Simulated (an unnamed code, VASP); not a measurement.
**Cross-check of Ga8Se5S3 (GaS0.37Se0.63, 2H beta-epsilon mixed) between VASP and the unnamed code**

Wanted: the spread between two codes on one cell, functional and k mesh. The cell is invented: As first built, before any earlier steps moved the atoms or strained the cell (in the runner's words): 2x2x1 conventional cells of the GaSe type (32 atoms: 6 S, 16 Ga, 10 Se); Se/S share their sites, the best of 600 random draws by like-pair counts in two shells; start lattice by linear mixing of the end members' cells; atoms moved at random by 0.02 A. It may not be a known or stable phase. Of the first pair: The structure shown is the end of the unnamed-code relaxation below.

Calculated with the unnamed code; plane waves, with VASP 6.6.1 beside it; PBE and PBEsol.

**1. Set-up**

Symmetry: Cm, No. 8, monoclinic system. Conventional cell: a = 12.980 Å, b = 7.496 Å, c = 18.321 Å, α = 90.00°, β = 90.26°, γ = 90.00°. Nearest to S lie 3 Ga at 2.37 to 2.39 Å. S has 3 Ga at 2.38 to 2.40 Å nearest. Nearest to S lie 3 Ga at 2.37 Å. Nearest to Ga lie 2 S at 2.38 Å and 1 Ga at 2.47 Å and 1 Se at 2.50 Å. Nearest to Ga lie 2 S at 2.39 Å and 1 Ga at 2.47 Å and 1 Se at 2.50 Å. It derives from GaSe. Farther neighbours and most contacts between anions are not listed.

**2. The unnamed code: relaxation, PBE**

Unnamed-code runs on PAW files that the input asks for by source.

This run makes the geometry at which the two programs are then compared.

File input.yaml:

```yaml
crystal:
  lattice:
    - [7.49446, -0.0009, -0.01572]
    - [-3.74801, 6.49182, 0.00018]
    - [-0.03363, -0.01898, 18.32142]
  atoms:
    - { symbol: S, position: [0.16237, 0.33098, 0.62569] }
    - { symbol: S, position: [0.33474, 0.16714, 0.12486] }
    - { symbol: S, position: [0.33805, 0.16877, 0.37249] }
    - { symbol: S, position: [0.16238, 0.83091, 0.62569] }
    - { symbol: S, position: [0.83498, 0.16722, 0.12533] }
    - { symbol: S, position: [0.83499, 0.66726, 0.12534] }
    - { symbol: Ga, position: [0.1672, 0.33008, 0.1813] }
    - { symbol: Ga, position: [0.32601, 0.16278, 0.682] }
    - { symbol: Ga, position: [0.17236, 0.33264, 0.31617] }
    - { symbol: Ga, position: [0.33082, 0.16514, 0.81674] }
    - { symbol: Ga, position: [0.16723, 0.83655, 0.18129] }
    - { symbol: Ga, position: [0.32601, 0.66275, 0.68206] }
    - { symbol: Ga, position: [0.17237, 0.83931, 0.31616] }
    - { symbol: Ga, position: [0.33083, 0.66516, 0.81679] }
    - { symbol: Ga, position: [0.66851, 0.33397, 0.18162] }
    - { symbol: Ga, position: [0.834, 0.16683, 0.68192] }
    - { symbol: Ga, position: [0.66671, 0.33311, 0.31653] }
    - { symbol: Ga, position: [0.8319, 0.16576, 0.81657] }
    - { symbol: Ga, position: [0.67287, 0.83614, 0.18141] }
    - { symbol: Ga, position: [0.83405, 0.66676, 0.6819] }
    - { symbol: Ga, position: [0.67115, 0.83533, 0.31616] }
    - { symbol: Ga, position: [0.83189, 0.6656, 0.81654] }
    - { symbol: Se, position: [0.16563, 0.33252, 0.88245] }
    - { symbol: Se, position: [0.33467, 0.66708, 0.1159] }
    - { symbol: Se, position: [0.16562, 0.83257, 0.88244] }
    - { symbol: Se, position: [0.3383, 0.6689, 0.38129] }
    - { symbol: Se, position: [0.6625, 0.33101, 0.61637] }
    - { symbol: Se, position: [0.66547, 0.33248, 0.88189] }
    - { symbol: Se, position: [0.83805, 0.16861, 0.38187] }
    - { symbol: Se, position: [0.66254, 0.83105, 0.61642] }
    - { symbol: Se, position: [0.66557, 0.8325, 0.88186] }
    - { symbol: Se, position: [0.83807, 0.66892, 0.38187] }
kpoints:
  mp_grid: { grid: [3, 3, 1] }
hamiltonian:
  xc: pbe
  pseudopotentials: { kind: paw, source: dft }
scf:
  occupations: { method: fixed }
output:
  forces: true
  stress: true
relax:
  f_tol: 0.02
  max_steps: 15
  cell: { stress_tol: 0.1 }
basis: {}
```

Started as:

```bash
dft run input.yaml --threads 4 --pin off --max-ram 15360MiB --backend cpu --events-out ev --progress --plain --runs-dir out
```

Numbers of over 12 decimals in the logs are rounded to 6 here.

What it wrote:

```text
The last accepted step is kept in <dir> (removed where the run ends without a failure and the disk answers)
Engine: dft, aarch64-unknown-linux-gnu
Pseudopotentials: kind: paw
Pseudopotential: S, paw, valence charge 6, recommended cutoff 510 eV (normal), S.paw
Pseudopotential: Ga, paw, valence charge 21, recommended cutoff 1020 eV (normal), Ga.paw
Pseudopotential: Se, paw, valence charge 16, recommended cutoff 580 eV (normal), Se.paw
Functional definition: PBE
  parameter kappa = 0.804
  parameter beta = 0.066725
  exchange = pbe_x(kappa = kappa, mu = beta*pi^2/3)
  correlation = pbe_c(beta = beta)
Crystal: 32 atoms, lattice volume = 891.320 Å³
Basis set: ecut = 1020 eV, 66091 PW (Γ), exchange–correlation on 180×180×432 points (8 copies of the dense FFT grid, shifted against one another)
Bands: 320, of which v1, the nominal top of the filled ones, is band 266 counted from 1 (265 counted from 0)
Symmetry: 1 space group operations
Space group: P1 (ITA 1), of the structure as read, at distance tolerance 9.6e-5 Å
k-points: 5 of 9 (time reversal used)
Non-local potential: S, projectors of the file, l = 0: 2, l = 1: 2, l = 2: 2
Non-local potential: Ga, projectors of the file, l = 0: 3, l = 1: 3, l = 2: 3, l = 3: 2
Non-local potential: Se, projectors of the file, l = 0: 2, l = 1: 2, l = 2: 3, l = 3: 1
PAW form: soft (Blöchl's): semilocal exchange-correlation on the pseudo side does not see the compensation charge
PAW one-centre angular grid: S, 110 points (default); XC on 64 Gauss nodes
PAW one-centre angular grid: Ga, 590 points (default); XC on 64 Gauss nodes
PAW one-centre angular grid: Se, 590 points (default); XC on 64 Gauss nodes
Initial density: superposition of atomic densities (chi_scale 0.1, normalization cell), built separately for each of the 2 bonded fragments (scf.initial_density.interfragment_charge_transfer: auto; true builds it for the cell as a whole; a typed value also counts as a typed key of the start: scf.initial_density.chi_scale says what that changes, if anything)
Initial wavefunctions: pseudopotential atomic-orbital guess
Functional: x = pbe(κ = 0.804, μ = 0.219515), c = pbe(β = 0.066725)
SCF iter   1: F=—  HF=-194780.798882 eV  |F-HF|=—  |Δ(HF+E_count)|=         —  Δρ=8.59e-2  dr2=1.81e2  ethr=3.10e-3  ⟨swp⟩=5.0  Hψ=4816  notcnv=0  defer=236
preconditioner: auto → Resta (q_TF=auto, 2.503 Å⁻¹)  ε∞=2.7  [insulator: Δε(μ)=0.629 eV  Ē_g=16.488 eV  n_scr=212 (ndim 8)  ℏωp=21.7 eV  f_vac=0.207  ε∞_Penn≈2.7]
SCF iter   2: F=—  HF=-194749.705401 eV  |F-HF|=—  |Δ(HF+E_count)|=    3.11e1  Δρ=3.57e-2  dr2=9.93e0  ethr=3.10e-3  ⟨swp⟩=5.0  Hψ=3298  notcnv=0  defer=250
SCF iter   3: F=—  HF=-194747.234984 eV  |F-HF|=—  |Δ(HF+E_count)|=    2.47e0  Δρ=1.36e-2  dr2=1.34e0  ethr=1.87e-3  ⟨swp⟩=3.0  Hψ=2541  notcnv=0  defer=255
SCF iter   4: F=—  HF=-194746.997247 eV  |F-HF|=—  |Δ(HF+E_count)|=   2.38e-1  Δρ=7.14e-3  dr2=2.90e-1  ethr=2.52e-4  ⟨swp⟩=3.4  Hψ=2191  notcnv=0  defer=260
SCF iter   5: F=—  HF=-194746.951471 eV  |F-HF|=—  |Δ(HF+E_count)|=   4.58e-2  Δρ=1.47e-3  dr2=4.22e-2  ethr=5.46e-5  ⟨swp⟩=3.4  Hψ=2827  notcnv=0  defer=260
SCF iter   6: F=—  HF=-194746.953056 eV  |F-HF|=—  |Δ(HF+E_count)|=   1.58e-3  Δρ=7.54e-4  dr2=1.45e-2  ethr=7.94e-6  ⟨swp⟩=4.0  Hψ=1682  notcnv=0  defer=260
SCF iter   7: F=—  HF=-194746.954961 eV  |F-HF|=—  |Δ(HF+E_count)|=   1.90e-3  Δρ=3.74e-4  dr2=1.68e-3  ethr=2.73e-6  ⟨swp⟩=3.6  Hψ=1597  notcnv=0  defer=260
SCF iter   8: F=—  HF=-194746.956569 eV  |F-HF|=—  |Δ(HF+E_count)|=   1.61e-3  Δρ=1.21e-4  dr2=2.95e-4  ethr=3.17e-7  ⟨swp⟩=2.0  Hψ=1725  notcnv=0  defer=260
SCF iter   9: F=—  HF=-194746.956847 eV  |F-HF|=—  |Δ(HF+E_count)|=   2.79e-4  Δρ=4.57e-5  dr2=2.30e-5  ethr=5.55e-8  ⟨swp⟩=2.0  Hψ=2318  notcnv=0  defer=260
SCF iter  10: F=—  HF=-194746.958305 eV  |F-HF|=—  |Δ(HF+E_count)|=   1.46e-3  Δρ=2.27e-5  dr2=2.71e-6  ethr=4.32e-9  ⟨swp⟩=2.0  Hψ=2850  notcnv=0  defer=257
SCF iter  11: F=—  HF=-194746.958310 eV  |F-HF|=—  |Δ(HF+E_count)|=   4.87e-6  Δρ=9.57e-6  dr2=6.91e-7  ethr=5.09e-10  ⟨swp⟩=2.2  Hψ=2689  notcnv=0  defer=257
SCF iter  12: F=—  HF=-194746.958312 eV  |F-HF|=—  |Δ(HF+E_count)|=   1.35e-6  Δρ=3.33e-6  dr2=1.05e-7  ethr=1.30e-10  ⟨swp⟩=3.0  Hψ=2615  notcnv=0  defer=257
SCF iter  13: F=-194746.958312 eV  HF=-194746.958312 eV  |F-HF|=1.71e-8  |Δ(HF+E_count)|=   1.45e-7  Δρ=9.03e-7  dr2=9.18e-9  ethr=1.88e-11  ⟨swp⟩=4.8  Hψ=5180  notcnv=0
SCF 1 converged in 13 iterations: F = -194746.958312 eV  dr2 = 9.18e-9
  greatest PAW one-centre occupation: 0.997 electrons in one spin orbital (limit 2), on the Se atom at site 23 (counted from 0), in its partial waves of l = 2
relax step   1: F+E_penalty+E_count = -194746.95831176 eV  Δ(F+E_penalty+E_count) = +0.000e0 eV  max|allowed force component| = 2.112e-3 eV/Å  Δτ_max = 0.0000 Å  P = +0.005 GPa  Ω = 891.320 Å³  (13 SCF iters, dr2 threshold 1.00e-7 eV, accepted)
Initial density: handed on by an earlier stage of this run
Initial wavefunctions: pseudopotential atomic-orbital guess (no wavefunctions were taken with the density)
iter 1 solved again at ethr=2.46e-7 eV; its pass at ethr=3.10e-3 eV (dr2=1.31e-3 eV) is discarded
[...]
SCF 2 converged in 4 iterations: F = -194746.958312 eV  dr2 = 7.39e-10
relax step   2: F+E_penalty+E_count = -194746.95831177 eV  Δ(F+E_penalty+E_count) = -3.289e-9 eV  max|allowed force component| = 2.109e-3 eV/Å  Δτ_max = 0.0000 Å  P = +0.005 GPa  Ω = 891.320 Å³  stress off target by 7.92e-3 GPa  SCF on the basis re-selected at this cell (its energy is not comparable with the rows above)  (4 SCF iters)
basis re-selected at this cell: Δ(F+E_penalty+E_count) = -3.289e-9 eV, ΔP = +0.000 GPa vs the last step (what re-selecting the basis moved, of the pressure what is left beyond the Pulay correction that the steps carried, after the strain that the cell walked since its last selection, with what the two solves' SCF thresholds leave and, on support functions, any second-order correction that the steps lacked; it is no m [...]
SCF converged after 4 iterations
Free energy (F): -194746.958312 eV
Harris-Foulkes:  -194746.958312 eV  (|F-HF|=2.04e-10)
Internal energy: -194746.958312 eV  (E = F + TS)
E sigma→0 (E₀):  -194746.958312 eV
Fermi energy:    5.292256 eV
--- Per-component energies (eV) ---
  E_band       = -18509.676736
  E_kinetic    = 14941.969662
  E_local      = -216018.244394  (includes V_loc(G=0)·N_el)
  E_nonlocal   = 22592.090514
  E_hartree    = 86804.838406
  E_xc         = -4607.225491
  E_vxc        = -4911.748466  (∫ρ·V_xc dr)
  E_paw        = -52671.372252  (= ΣΔE_a)
  E_vpaw       = -8723.422775  (= ΣTr[D̂ρ^β])
  E_aug_tail   = 0.001626  (compensation charges beyond the density's cutoff)
  E_ewald      = -45789.016382
  E_smearing   = -0.000000  (= −TS)
  E_closure    = 0.000000  (closes the sum)
  Σ components = -194746.958312   (vs F -194746.958312, Δ=0.00e0)
--- Forces (eV/Å), atoms counted from 1 ---
  atom   1  S     -0.00148959    -0.00044982    -0.00020244
  atom   2  S      0.00095962    -0.00161709    -0.00061812
  atom   3  S     -0.00106792     0.00086848     0.00151254
  atom   4  S     -0.00037468     0.00054796    -0.00067710
  atom   5  S      0.00042080    -0.00052637     0.00072204
  atom   6  S      0.00106534    -0.00123569    -0.00045902
  atom   7  Ga    -0.00132392     0.00118566     0.00053469
  atom   8  Ga     0.00008635    -0.00077923     0.00056789
  atom   9  Ga     0.00170785    -0.00118660    -0.00210881
  atom  10  Ga     0.00000982     0.00072950     0.00165151
  atom  11  Ga    -0.00152754     0.00156634     0.00108682
  atom  12  Ga    -0.00002710     0.00000095     0.00043627
  atom  13  Ga     0.00145393    -0.00089582    -0.00173206
  atom  14  Ga    -0.00023709    -0.00077826    -0.00056423
  atom  15  Ga     0.00003883     0.00106122    -0.00027849
  atom  16  Ga     0.00130890     0.00020616    -0.00122281
  atom  17  Ga     0.00056989    -0.00007494    -0.00042869
  atom  18  Ga     0.00031682    -0.00049628    -0.00166517
  atom  19  Ga    -0.00191183     0.00106149    -0.00106908
  atom  20  Ga    -0.00003608    -0.00164622    -0.00169190
  atom  21  Ga     0.00060253    -0.00057918     0.00097350
  atom  22  Ga    -0.00016234     0.00108882     0.00041207
  atom  23  Se     0.00034081     0.00044046     0.00031403
  atom  24  Se     0.00138352    -0.00065474    -0.00038462
  atom  25  Se    -0.00009024    -0.00045183     0.00071061
  atom  26  Se    -0.00070197     0.00079755     0.00107149
  atom  27  Se     0.00040752     0.00154665    -0.00011583
  atom  28  Se    -0.00030955    -0.00026755     0.00123747
  atom  29  Se    -0.00041468    -0.00002743     0.00098175
  atom  30  Se     0.00008374     0.00019981    -0.00055372
  atom  31  Se    -0.00001409     0.00000092     0.00118908
  atom  32  Se    -0.00106688     0.00036550     0.00036524
  max |Σ_I F_I| component: 5.11e-6 eV/Å
--- Stress (GPa, compression-positive) ---
        0.003922      -0.000055      -0.000890
       -0.000055       0.002645       0.000440
       -0.000890       0.000440       0.007682
  P = ⅓ Tr σ = 0.0047 GPa (0.047 kbar)
--- Relaxed structure (1 steps of the walk, 1 accepted, 1 SCFs on fresh bases) ---
  F+E_penalty+E_count = -194746.95831177 eV   max|allowed force component| = 2.109e-3 eV/Å   (the final SCF, on the basis selected at the relaxed cell)
  cell:  # Å, volume = 891.3200 Å³
    - [7.49446, -0.0009, -0.01572]
    - [-3.74801, 6.49182, 0.00018]
    - [-0.03363, -0.01898, 18.32142]
  atoms:
    - { symbol: S, position: [0.162370, 0.33098, 0.625690] }
    - { symbol: S, position: [0.33474, 0.16714, 0.124860] }
    - { symbol: S, position: [0.338050, 0.16877, 0.372490] }
    - { symbol: S, position: [0.162380, 0.830910, 0.625690] }
    - { symbol: S, position: [0.83498, 0.167220, 0.125330] }
    - { symbol: S, position: [0.83499, 0.667260, 0.125340] }
    - { symbol: Ga, position: [0.1672, 0.330080, 0.181300] }
    - { symbol: Ga, position: [0.32601, 0.162780, 0.682000] }
    - { symbol: Ga, position: [0.17236, 0.332640, 0.316170] }
    - { symbol: Ga, position: [0.33082, 0.165140, 0.816740] }
    - { symbol: Ga, position: [0.167230, 0.83655, 0.181290] }
    - { symbol: Ga, position: [0.32601, 0.66275, 0.682060] }
    - { symbol: Ga, position: [0.172370, 0.83931, 0.31616] }
    - { symbol: Ga, position: [0.330830, 0.665160, 0.816790] }
    - { symbol: Ga, position: [0.66851, 0.333970, 0.181620] }
    - { symbol: Ga, position: [0.834000, 0.166830, 0.681920] }
    - { symbol: Ga, position: [0.666710, 0.333110, 0.316530] }
    - { symbol: Ga, position: [0.8319, 0.165760, 0.816570] }
    - { symbol: Ga, position: [0.672870, 0.836140, 0.181410] }
    - { symbol: Ga, position: [0.83405, 0.66676, 0.681900] }
    - { symbol: Ga, position: [0.671150, 0.835330, 0.31616] }
    - { symbol: Ga, position: [0.83189, 0.665600, 0.816540] }
    - { symbol: Se, position: [0.165630, 0.332520, 0.882450] }
    - { symbol: Se, position: [0.33467, 0.66708, 0.115900] }
    - { symbol: Se, position: [0.16562, 0.83257, 0.882440] }
    - { symbol: Se, position: [0.338300, 0.6689, 0.381290] }
    - { symbol: Se, position: [0.662500, 0.33101, 0.616370] }
    - { symbol: Se, position: [0.66547, 0.33248, 0.881890] }
    - { symbol: Se, position: [0.838050, 0.16861, 0.381870] }
    - { symbol: Se, position: [0.66254, 0.83105, 0.616420] }
    - { symbol: Se, position: [0.66557, 0.832500, 0.881860] }
    - { symbol: Se, position: [0.838070, 0.668920, 0.381870] }
```

The job ended after 7.1 min (4 threads of Arm Neoverse V1, shared host; peak memory 10 GiB).

In the SCF lines HF is the Harris–Foulkes energy and dr2 the Hartree energy of the density residual, in eV; the loop may stop once dr2 is under the threshold and the program's other checks hold. Hψ counts applications of the Hamiltonian.

(Continued in part 2 of 3.)

[Lines on the potential files, build, host, timing and source positions are cut from VASP's logs without a mark.]

[Logs are printed without paths, hosts, clocks, repeated set-up lines and the standing remarks that a program may print on its own settings, such as how far it seeks lower states.]

[Hosts, paths, dates, database ids (printed as entryN), source tags and the programs' standing remarks are cut or masked in the printed files.]

[VASP runs that did not converge can be left out without a line of their own.]
